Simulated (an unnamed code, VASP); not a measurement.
# TiSnSeS in two plane-wave programs

Wanted: the spread between two codes on one cell, functional and k mesh. Of the first pair: The structure shown is the start of the unnamed-code relaxation below; VASP solves that cell, so the two are compared at the walk's first step.

Calculated with the unnamed code; plane waves, with VASP 6.6.1 beside it; RPBE.

### 1. The starting structure

The cell holds 4 atoms: 1 Sn, 1 Se, 1 Ti and 1 S. Its edges and angles: a = 4.827 Å, b = 4.190 Å, c = 29.990 Å, α = 90.0°, β = 90.0°, γ = 90.0°. As first built, before any earlier steps moved the atoms or strained the cell (in the runner's words): the Sn of the upper face replaced by Ti in a single layer of Sn2SeS. Vacuum lies along c. The height across the vacuum is the one that the program set for its solve, not the one typed.

### 2. The unnamed code: relaxation, RPBE

The unnamed code runs on its default PAW (the set named soft_2) files.

The two programs are compared at the cell with which this relaxation starts, whose forces are those of its first step.

The input, input.yaml:

```yaml
crystal:
  lattice:
    - [4.82654796, 0.0, 0.0]
    - [0.0, 4.19024659, 0.0]
    - [0.0, 0.0, 18.98312964]
  atoms:
    - { symbol: Sn, position: [0.0, 0.0, 0.41847447] }
    - { symbol: Se, position: [0.39821977, 0.5, 0.43374897] }
    - { symbol: Ti, position: [0.53604503, 0.5, 0.58152553] }
    - { symbol: S, position: [0.89690045, 0.0, 0.55935218] }
  periodic: [true, true, false]
kpoints:
  mp_grid: { grid: [5, 5, 1] }
scf:
  occupations: { method: fermi_dirac, width: 0.05 }
hamiltonian:
  xc: rpbe
output:
  forces: true
  stress: true
  write_density: true
  write_potential: true
  elf: true
  volumetric_format: npy
relax:
  f_tol: 0.02
  max_steps: 50
  cell: {}
```

Started as:

```console
dft run input.yaml --threads 1 --pin off --max-ram 4096MiB --backend cpu --events-out ev --progress --plain --runs-dir out
```

Numbers of over 12 decimals in the logs are rounded to 6 here.

Output:

```text
Warning: crystal.periodic: the lattice vector that does not repeat stood 0.000° off the slab's normal, 18.983 Å along it as the deck builds it. The run solves the slab on a vector along the normal, 29.990 Å long, with every atom where it was (on the deck's vector they left 15.89 Å outside them, and the widest stretch free of ions among them is 2.38 Å). A fractional position that the run reports is one of the run's ce [...]
crystal.periodic: the lattice vector that does not repeat stood 0.000° off the slab's normal, 18.983 Å along it as the deck builds it. The run solves the slab on a vector along the normal, 29.990 Å long, with every atom where it was (on the deck's vector they left 15.89 Å outside them, and the widest stretch free of ions among them is 2.38 Å). A fractional position that the run reports is one of the run's cell, which [...]
Engine: dft, aarch64-unknown-linux-gnu
Pseudopotentials: kind: paw
Pseudopotential: Sn, paw, valence charge 14, recommended cutoff 420 eV (normal), Sn.paw
Pseudopotential: Se, paw, valence charge 16, recommended cutoff 420 eV (normal), Se.paw
Pseudopotential: Ti, paw, valence charge 12, recommended cutoff 420 eV (normal), Ti.paw
Pseudopotential: S, paw, valence charge 6, recommended cutoff 420 eV (normal), S.paw
Functional definition: RPBE
  parameter kappa = 0.804
  parameter beta = 0.066725
  exchange = rpbe_x(kappa = kappa, mu = beta*pi^2/3)
  correlation = pbe_c(beta = beta)
Crystal: 4 atoms, lattice volume = 606.539 Å³
Basis set: ecut = 420 eV, 11771 PW (Γ), exchange–correlation on 72×60×432 points (8 copies of the dense FFT grid, shifted against one another)
Bands: 29, of which v1, the nominal top of the filled ones, is band 24 counted from 1 (23 counted from 0)
Symmetry: 2 space group operations
Space group: Pm (ITA 6), of the structure as read, at distance tolerance 8.5e-5 Å
k-points: 9 of 25 (time reversal used)
Non-local potential: Sn, projectors of the file, l = 0: 2, l = 1: 2, l = 2: 2, l = 3: 2
Non-local potential: Se, projectors of the file, l = 0: 2, l = 1: 2, l = 2: 3, l = 3: 1
Non-local potential: Ti, projectors of the file, l = 0: 3, l = 1: 2, l = 2: 3, l = 3: 1
Non-local potential: S, projectors of the file, l = 0: 2, l = 1: 2, l = 2: 2
PAW form: soft (Blöchl's): semilocal exchange-correlation on the pseudo side does not see the compensation charge
PAW frozen core: Sn, regenerated for the run's functional, and the local potential with it (the file was generated under x = pbe(κ = 0.804, μ = 0.219515), c = pbe(β = 0.066725))
PAW frozen core: Se, regenerated for the run's functional, and the local potential with it (the file was generated under x = pbe(κ = 0.804, μ = 0.219515), c = pbe(β = 0.066725))
[...]
SCF iter   4: F=—  HF=-14919.335083 eV  |F-HF|=—  |Δ(HF+E_count)|=   9.92e-5  Δρ=1.64e-5  dr2=4.52e-6  ethr=1.45e-7  ⟨swp⟩=2.2  Hψ=329  notcnv=0
SCF iter   5: F=—  HF=-14919.335148 eV  |F-HF|=—  |Δ(HF+E_count)|=   6.45e-5  Δρ=4.68e-6  dr2=2.86e-7  ethr=9.43e-9  ⟨swp⟩=2.0  Hψ=376  notcnv=0
SCF iter   6: F=—  HF=-14919.335149 eV  |F-HF|=—  |Δ(HF+E_count)|=   5.85e-7  Δρ=2.13e-6  dr2=4.15e-8  ethr=5.96e-10  ⟨swp⟩=2.8  Hψ=431  notcnv=0
SCF iter   7: F=-14919.335149 eV  HF=-14919.335149 eV  |F-HF|=4.23e-8  |Δ(HF+E_count)|=   1.57e-7  Δρ=6.73e-7  dr2=3.08e-9  ethr=1.58e-11  ⟨swp⟩=12.3  Hψ=2028  notcnv=0
SCF 18 converged in 7 iterations: F = -14919.335149 eV  dr2 = 3.08e-9
relax step  18: F+E_penalty+E_count = -14919.33514874 eV  Δ(F+E_penalty+E_count) = -1.889e-4 eV  max|allowed force component| = 5.956e-3 eV/Å  Δτ_max = 0.0033 Å  P = +0.014 N/m  Ω = 662.600 Å³  energy of the carried Pulay correction = -3.187e-5 eV  fix = [c, alpha, beta]  reactions: c +0.000 N/m; beta -0.000 N/m/rad  (7 SCF iters, dr2 threshold 7.59e-9 eV, accepted)
iter 1 solved again at ethr=8.13e-7 eV; its pass at ethr=3.10e-3 eV (dr2=3.90e-4 eV) is discarded
SCF iter   1: F=—  HF=-14919.333214 eV  |F-HF|=—  |Δ(HF+E_count)|=         —  Δρ=4.24e-5  dr2=2.90e-7  ethr=8.13e-7  ⟨swp⟩=5.0  Hψ=2290  notcnv=0
eigensolver tolerance schedule: the retry pair's looser diagonalisation over-reported the residual by 1342.79 of it (diagonalisation noise at 0.54 of the residual, at the tolerance the schedule requests for it); recorded, not acted on — ethr = c·dr2/N_el stays at c = 1.0e-1
preconditioner: auto → LDOS  [metal: Δε(μ)=0.060 eV  Ē_g=6.408 eV  σ=0.050 eV  W_gap=0.29  n_scr=60 (ndim 8)  ℏωp=6.5 eV  f_vac=0.793  D(μ)=1.99/eV (n_scr^D=6)  β→1.0]
SCF iter   2: F=—  HF=-14919.335181 eV  |F-HF|=—  |Δ(HF+E_count)|=   1.97e-3  Δρ=2.23e-6  dr2=7.09e-8  ethr=6.05e-10  ⟨swp⟩=4.4  Hψ=756  notcnv=0
SCF iter   3: F=—  HF=-14919.335176 eV  |F-HF|=—  |Δ(HF+E_count)|=   5.01e-6  Δρ=1.12e-6  dr2=1.49e-8  ethr=1.48e-10  ⟨swp⟩=3.4  Hψ=597  notcnv=0
SCF iter   4: F=—  HF=-14919.335181 eV  |F-HF|=—  |Δ(HF+E_count)|=   4.70e-6  Δρ=5.27e-7  dr2=8.97e-9  ethr=3.10e-11  ⟨swp⟩=3.2  Hψ=593  notcnv=0
SCF iter   5: F=—  HF=-14919.335181 eV  |F-HF|=—  |Δ(HF+E_count)|=   1.84e-7  Δρ=2.95e-7  dr2=9.92e-10  ethr=1.87e-11  ⟨swp⟩=2.0  Hψ=312  notcnv=0
SCF iter   6: F=—  HF=-14919.335181 eV  |F-HF|=—  |Δ(HF+E_count)|=   9.42e-8  Δρ=1.01e-7  dr2=1.08e-10  ethr=2.07e-12  ⟨swp⟩=3.1  Hψ=490  notcnv=0
SCF iter   7: F=-14919.335181 eV  HF=-14919.335181 eV  |F-HF|=5.91e-9  |Δ(HF+E_count)|=   2.61e-8  Δρ=2.38e-8  dr2=5.89e-12  ethr=1.00e-12  ⟨swp⟩=12.1  Hψ=1695  notcnv=0
SCF 19 converged in 7 iterations: F = -14919.335181 eV  dr2 = 5.89e-12
relax step  19: F+E_penalty+E_count = -14919.33518116 eV  Δ(F+E_penalty+E_count) = -3.242e-5 eV  max|allowed force component| = 5.962e-3 eV/Å  Δτ_max = 0.0000 Å  P = +0.013 N/m  Ω = 662.600 Å³  fix = [c, alpha, beta]  reactions: c +0.000 N/m; beta -0.000 N/m/rad  stress off target by 2.62e-2 N/m on what of the cell is left free  SCF on the basis re-selected at this cell (its energy is not comparable with the rows above)  (7 SCF iters)
basis re-selected at this cell: Δ(F+E_penalty+E_count) = -3.242e-5 eV, ΔP = -0.000 N/m vs the last step (what re-selecting the basis moved, of the pressure what is left beyond the Pulay correction that the steps carried, after the strain that the cell walked since its last selection, with what the two solves' SCF thresholds leave and, on support functions, any second-order correction that the steps lacked; it is no m [...]
WARN: The output density's exchange-correlation potential varies sharply where the density is thin. Do not read a vacuum level from v_tot or v_xc, or from such a field of the output density. On a cell that repeats whose density bears no net charge and no dipole along the vacuum's axis use v_es (v_loc + v_h of the components); under efield.dipole_correction with no amplitude use v_es + v_field, which holds any externa [...]
SCF converged after 7 iterations
Free energy (F): -14919.335181 eV
Harris-Foulkes:  -14919.335181 eV  (|F-HF|=5.91e-9)
Internal energy: -14919.319102 eV  (E = F + TS)
E sigma→0 (E₀):  -14919.327141 eV
Entropy (-TS):   -0.016080 eV (-4.020 meV/atom)
Fermi energy:    -4.176045 eV
--- Per-component energies (eV) ---
  E_band       = -1309.839360
  E_kinetic    = 680.065896
  E_local      = -63997.416576  (includes V_loc(G=0)·N_el)
  E_nonlocal   = -594.771070
  E_hartree    = 31654.402023
  E_xc         = -681.022740
  E_vxc        = -399.910658  (∫ρ·V_xc dr)
  E_paw        = -7714.861318  (= ΣΔE_a)
  E_vpaw       = -306.610857  (= ΣTr[D̂ρ^β])
  E_aug_tail   = -0.000462  (compensation charges beyond the density's cutoff)
  E_ewald      = 25734.622304
  E_core_change = -0.337160  (= ΣΔE_core)
  E_smearing   = -0.016080  (= −TS)
  E_closure    = -0.000000  (closes the sum)
  Σ components = -14919.335181   (vs F -14919.335181, Δ=0.00e0)
--- Forces (eV/Å), atoms counted from 1 ---
  atom   1  Sn     0.00121248     0.00000000     0.00596154
  atom   2  Se    -0.00331629    -0.00000000    -0.00317508
  atom   3  Ti     0.00021545     0.00000000     0.00140398
  atom   4  S      0.00188913     0.00000000    -0.00419051
  max |Σ_I F_I| component: 7.71e-7 eV/Å
--- 2D stress c σ (N/m, compression-positive) ---
        0.026226      -0.000000       0.000000
       -0.000000       0.000747      -0.000000
        0.000000      -0.000000       0.000000
  P = ½ c Tr σ = 0.0135 N/m
--- Band table (eV; the first three rows and the last of 9) ---
  k-point 0: bands = [... 20 lower, -7.0666, -6.5785, -5.9275, -4.1489, -3.8409, -2.9873, -2.3721, -1.6394, ... 1 higher]
  k-point 1: bands = [... 20 lower, -7.0042, -6.5883, -6.2502, -4.2287, -3.8123, -3.1712, -2.8650, -2.1108, ... 1 higher]
  k-point 2: bands = [... 20 lower, -7.0259, -6.4200, -5.8753, -4.8990, -4.3447, -3.2872, -3.0934, -2.9188, ... 1 higher]
  k-point 8: bands = [... 20 lower, -7.0938, -6.5303, -6.4367, -4.5083, -3.5931, -3.2601, -3.1236, -2.9295, ... 1 higher]
  the weakly bound empty levels are not read free of the cell's end (no_gap_told)
--- Relaxed structure (17 steps of the walk, 17 accepted, 2 SCFs on fresh bases) ---
  F+E_penalty+E_count = -14919.33518116 eV   max|allowed force component| = 5.962e-3 eV/Å   (the final SCF, on the basis selected at the relaxed cell)
  cell:  # Å, volume = 662.6004 Å³
    - [5.440649, 0.0, 0]
    - [0.0, 4.060861, 0.0]
    - [0, 0.0, 29.990439]
  atoms:
    - { symbol: Sn, position: [-0.041806, 0.0, 0.283151] }
    - { symbol: Se, position: [0.381970, 0.5, 0.276800] }
    - { symbol: Ti, position: [0.679687, 0.5, 0.333715] }
    - { symbol: S, position: [0.811314, 0.0, 0.367912] }
```

Wall time 6.3 min (1 thread of Arm Neoverse V1, shared host); peak memory 0.76 GiB.

In the SCF lines HF is the Harris–Foulkes energy and dr2 the Hartree energy of the density residual, in eV; the loop may stop once dr2 is under the threshold and the program's other checks hold. Hψ counts applications of the Hamiltonian.

### 3. VASP: single point, RPBE, start cell, pair 1

The same cell, functional, mesh and smearing now go to VASP, with its own data sets.

Lines of VASP's logs that name or quote its potential files are left out.

The input, INCAR:

```
SYSTEM = TiSnSeS
PREC = Accurate
ENCUT = 400
EDIFF = 1E-06
NELM = 120
ISMEAR = -1
SIGMA = 0.05
LREAL = .FALSE.
ALGO = Normal
GGA = RP
NBANDS = 25
LASPH = .TRUE.
LORBIT = 11
LWAVE = .FALSE.
LCHARG = .FALSE.
ISIF = 2
LDIPOL = .TRUE.
IDIPOL = 3
DIPOL = 0.5 0.5 0.315
LVHAR = .TRUE.
GGA_COMPAT = .FALSE.
NELMDL = -8
KPAR = 2
```

The input, POSCAR:

```
TiSnSeS
1.0
    4.8265480000      0.0000000000      0.0000000000
    0.0000000000      4.1902470000      0.0000000000
    0.0000000000      0.0000000000     29.9904390000
Sn Se Ti S
1 1 1 1
Direct
    0.0000000000      0.0000000000      0.2648829182
    0.3982198043      0.4999998807      0.2745512662
    0.5360450160      0.4999998807      0.3680898102
    0.8969004348      0.0000000000      0.3540546706
```

The input, KPOINTS:

```
Automatic mesh
0
Gamma
5 5 1
0 0 0
```

PAW data sets: Sn_d, Se, Ti_sv and S (PBE family, release 64).

Started as:

```console
mpirun -np 2 vasp_std
```

Output:

```text
[banner, memory and clock lines left out]
running    2 mpi-ranks, on    1 nodes
 distrk:  each k-point on    1 cores,    2 groups
 distr:  one band on    1 cores,    1 groups

 POSCAR found type information on POSCAR SnSeTiS
 POSCAR found :  4 types and       4 ions
|                                                                             |
|               ----> ADVICE to this user running VASP <----                  |
|                                                                             |
|     You enforced a specific xc type in the INCAR file but a different       |
|     [... a line on the potential file left out ...]
|     I HOPE YOU KNOW WHAT YOU ARE DOING!                                     |
|                                                                             |

 LDA part: xc-table for (Slater+PW92), standard interpolation
 POSCAR, INCAR and KPOINTS ok, starting setup
 FFT: planning ... GRIDC
 FFT: planning ... GRID_SOFT
 FFT: planning ... GRID
 WAVECAR not read
 entering main loop
       N       E                     dE             d eps       ncg     rms          rms(c)
DAV:   1     0.243976251928E+03    0.24398E+03   -0.14669E+04   602   0.928E+02
DAV:   2     0.155304138186E+02   -0.22845E+03   -0.22561E+03   603   0.258E+02
DAV:   3    -0.193196430112E+02   -0.34850E+02   -0.34665E+02   708   0.963E+01
DAV:   4    -0.216481780567E+02   -0.23285E+01   -0.23042E+01   660   0.238E+01
DAV:   5    -0.218427758073E+02   -0.19460E+00   -0.19446E+00   700   0.462E+00
DAV:   6    -0.218457048616E+02   -0.29291E-02   -0.29278E-02   668   0.745E-01
DAV:   7    -0.218458018605E+02   -0.96999E-04   -0.96955E-04   708   0.123E-01
DAV:   8    -0.218458046158E+02   -0.27553E-05   -0.27539E-05   676   0.185E-02    0.136E+01
DAV:   9    -0.362863839992E+02   -0.14441E+02   -0.23953E+02   714   0.332E+01    0.427E+01
DAV:  10    -0.181319493605E+02    0.18154E+02   -0.18284E+02   617   0.523E+01    0.697E+00
DAV:  11    -0.182326033245E+02   -0.10065E+00   -0.47839E+00   603   0.890E+00    0.442E+00
DAV:  12    -0.178580942998E+02    0.37451E+00   -0.12479E+00   620   0.399E+00    0.219E+00
DAV:  13    -0.177788153975E+02    0.79279E-01   -0.35745E-01   756   0.233E+00    0.120E+00
DAV:  14    -0.177676007823E+02    0.11215E-01   -0.96245E-02   580   0.134E+00    0.669E-01
[...]
DAV:  25    -0.177693877150E+02   -0.21672E-04   -0.24409E-06   450   0.772E-03    0.618E-03
DAV:  26    -0.177694128226E+02   -0.25108E-04   -0.62619E-06   456   0.101E-02    0.149E-03
DAV:  27    -0.177694234958E+02   -0.10673E-04   -0.11161E-06   419   0.541E-03    0.165E-03
DAV:  28    -0.177694269917E+02   -0.34959E-05   -0.33057E-07   352   0.353E-03    0.576E-04
DAV:  29    -0.177694323956E+02   -0.54039E-05   -0.13099E-07   344   0.170E-03    0.328E-04
DAV:  30    -0.177694340826E+02   -0.16870E-05   -0.57138E-08   321   0.116E-03    0.259E-04
DAV:  31    -0.177694369517E+02   -0.28690E-05   -0.39283E-08   319   0.875E-04    0.212E-04
DAV:  32    -0.177694376752E+02   -0.72355E-06   -0.14293E-08   262   0.584E-04
   1 F= -.17769438E+02 E0= -.17729519E+02  d E =-.798380E-01
```

(Part 1 of 2 ends here.)

[Lines on the potential files, build, host, timing and source positions are cut from VASP's logs without a mark.]

[Logs are printed without paths, hosts, clocks, repeated set-up lines and the standing remarks that a program may print on its own settings, such as how far it seeks lower states.]

[Hosts, paths, dates, database ids (printed as entryN), source tags and the programs' standing remarks are cut or masked in the printed files.]

[VASP runs that did not converge can be left out without a line of their own.]
